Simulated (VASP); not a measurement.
# CdF2: NMR shieldings, part 4 of 4

Wanted: the shieldings and field gradients at the nuclei of CdF2. The cell is of the fluorite type, one of the forms listed for this formula. The start is a cell from a database of measured crystal structures.

VASP 6.6.1, plane waves and PAW; the level of theory is named at each step.

So far. Step 2 (Ground state): The cell has a gap of 3.09 eV on this mesh and a pressure of +6.2 GPa, which holds the misfit of the given cell and coordinates with this functional, and any error of cutoff, mesh and data sets. Spin-orbit coupling is left out, which can shift or reorder these edges.

**4. Another functional (continued)**

Level of this step: chemical shifts by linear response (GIPAW), PBEsol; plane waves and PAW (Cd, F) (VASP).

Parts of OUTCAR (step 4):

```text
The static configuration has the point symmetry O_h .

 Found     29 irreducible k-points:

   NELECT =      26.0000    total number of electrons

  Total        0.1281218      0.1281218      0.1281218      0.0000000      0.0000000     -0.0000000
  in kB        5.2494140      5.2494140      5.2494140      0.0000000      0.0000000     -0.0000000
  external PRESSURE =       5.2494140 kB  Pullay stress =       0.0000000 kB

 POSITION                                       TOTAL-FORCE (eV/Angst)
 -----------------------------------------------------------------------------------
      0.00000      0.00000      0.00000        -0.000000     -0.000000     -0.000000
      4.04100      4.04100      4.04100        -0.000000      0.000000      0.000000
      1.34700      1.34700      1.34700         0.000000      0.000000      0.000000
 -----------------------------------------------------------------------------------
    total drift:                                0.000000     -0.000000      0.000000

  ORBITAL MAGNETIC SUSCEPTIBILITY, excluding core contribution
 -------------------------------------------------------------
  Approximate magnetic susceptibility, pGv (10^-6 cm^3/mole)
     1        -27.003708          0.000000         -0.000000
     2          0.000000        -27.003708          0.000000
     3         -0.000000          0.000000        -27.003708
 -------------------------------------------------------------
  Approximate magnetic susceptibility, vGv (10^-6 cm^3/mole)
     1        -25.036196         -0.000000         -0.000000
     2          0.000000        -25.036196          0.000000
     3          0.000000          0.000000        -25.036196

  BDIR labels direction of applied magnetic field (i.e. B0)
  For BDIR==1, B0 along x-axis, etc.
  Induced field listed along cartesian directions for each BDIR
 ------------------------------------------------------------------------------------------
                 EXCLUDING G=0 CONTRIBUTION              INCLUDING G=0 CONTRIBUTION
 ------------------------------------------------------------------------------------------
  ion  BDIR            X           Y           Z                X           Y           Z
          (   iso_shield        span        skew ) (   iso_shield        span        skew )
 ------------------------------------------------------------------------------------------
    1     1    3916.7603      0.0000      0.0000        3929.4318      0.0000      0.0000
          2       0.0000   3916.7603      0.0000          -0.0000   3929.4318      0.0000
          3       0.0000      0.0000   3916.7603           0.0000     -0.0000   3929.4318
          (    3916.7603      0.0000      0.0000 ) (    3929.4318      0.0000      0.0000 )

    2     1     327.7481     -0.0000     -0.0000         340.4197     -0.0000     -0.0000
          2       0.0000    327.7481      0.0000           0.0000    340.4197      0.0000
          3       0.0000      0.0000    327.7481           0.0000     -0.0000    340.4197
          (     327.7481      0.0000      0.0000 ) (     340.4197      0.0000      0.0000 )

    3     1     327.7481      0.0000     -0.0000         340.4197      0.0000     -0.0000
          2       0.0000    327.7481      0.0000           0.0000    340.4197      0.0000
          3       0.0000     -0.0000    327.7481           0.0000     -0.0000    340.4197
          (     327.7481      0.0000      0.0000 ) (     340.4197      0.0000      0.0000 )
 ------------------------------------------------------------------------------------------

[... 10 parts as in an earlier step ...]

[... 1 further part left out ...]
```

The PAW data sets were made with PBE, which is usual practice but a small mismatch for other functionals.

Numbers from this step:

| Property | Result |
| --- | --- |
| free energy (TOTEN) | -11.59 eV |
| Fermi energy | -1.312 eV |
| pressure | 0.5249 GPa |
| gap on the k-mesh | 2.903 eV |
| least direct gap on the k-mesh | 3.393 eV |

Valence and core; the G = 0 term is that of a spherical sample. NMR shielding, by row:

```
atom  isotropic shielding (ppm)  span (ppm)  skew  isotropic shielding without the G = 0 term (ppm)
 Cd1                       3929           0     -                                              3917
  F2                      340.4           0     -                                             327.7
  F3                      340.4           0     -                                             327.7
```

Electric field gradients, by row:

| atom | Vxx (V/Å²) | Vyy (V/Å²) | Vzz (V/Å²) | asymmetry |
| --- | --- | --- | --- | --- |
| Cd1 | -0.001 | -0.001 | 0.003 | - |
| F2 | 0.004 | 0.004 | -0.008 | - |
| F3 | 0.004 | 0.004 | -0.008 | - |

Against the first run the largest change is -35.5 ppm, on Cd1.

**5. Summary**

This step: chemical shifts by linear response (GIPAW), PBE, PBEsol; plane waves and PAW (VASP 6.6.1).

No new run; the numbers come from the runs before.

Isotropic shieldings. Cost is wall time times ranks on a shared host. Shieldings by setting:

```
               run  ENCUT (eV)  k mesh  Cd1 a (ppm)  F2 c (ppm)  cost (core minutes)
         first run         560   8x8x8         3965       347.2                13.33
another functional         560   8x8x8         3929       340.4                 13.2
```

**6. Results**

| Quantity | Value |
| --- | --- |
| Cd, isotropic shielding | 3964.9 ppm |
| F, isotropic shielding | 347.2 ppm |

In words: At PBE the isotropic shieldings are Cd 3964.9 ppm; F 347.2 ppm. In the first run all tensors are isotropic to 0.5 ppm, as the cubic site symmetry asks. In the undistorted cell the field gradients vanish by symmetry; what its table shows is numerical noise. Against the first shielding run, the one with another functional moves the shieldings by at most 35 ppm. Shifts were not obtained, since a shift is the shielding of a reference compound, computed alike, less these values. The G = 0 term is the part set by the sample's shape, taken here for a sphere. Spin-orbit effects on the shifts of and near heavy atoms are left out. No finer mesh was run. The cell is of the fluorite type, one of the forms listed for this formula. The given cell is kept, although it stands at +6.2 GPa at PBE and ENCUT = 560 eV, which holds the mismatch of the given cell with this functional and any basis-set error.

Measured cost of this study's runs, whether or not they are used above (VASP, CdF2, 3 atoms), all on 4 MPI ranks of AMD EPYC 7R43 (Zen 3), shared host:

| run | level | k-mesh | cutoff | wall time |
| --- | --- | --- | --- | --- |
| SCF | PBE | 6×6×6 | 520 eV | 5.2 s |
| NMR shieldings and field gradients | PBE | 8×8×8 | 560 eV | 3.3 min |
| NMR shieldings and field gradients | PBEsol | 8×8×8 | 560 eV | 3.3 min |

[Lines on the potential files, build, host, timing and source positions are cut from VASP's logs without a mark.]

[Logs are printed without paths, hosts, clocks, repeated set-up lines and the standing remarks that a program may print on its own settings, such as how far it seeks lower states.]

[Hosts, paths, dates, database ids (printed as entryN), source tags and the programs' standing remarks are cut or masked in the printed files.]
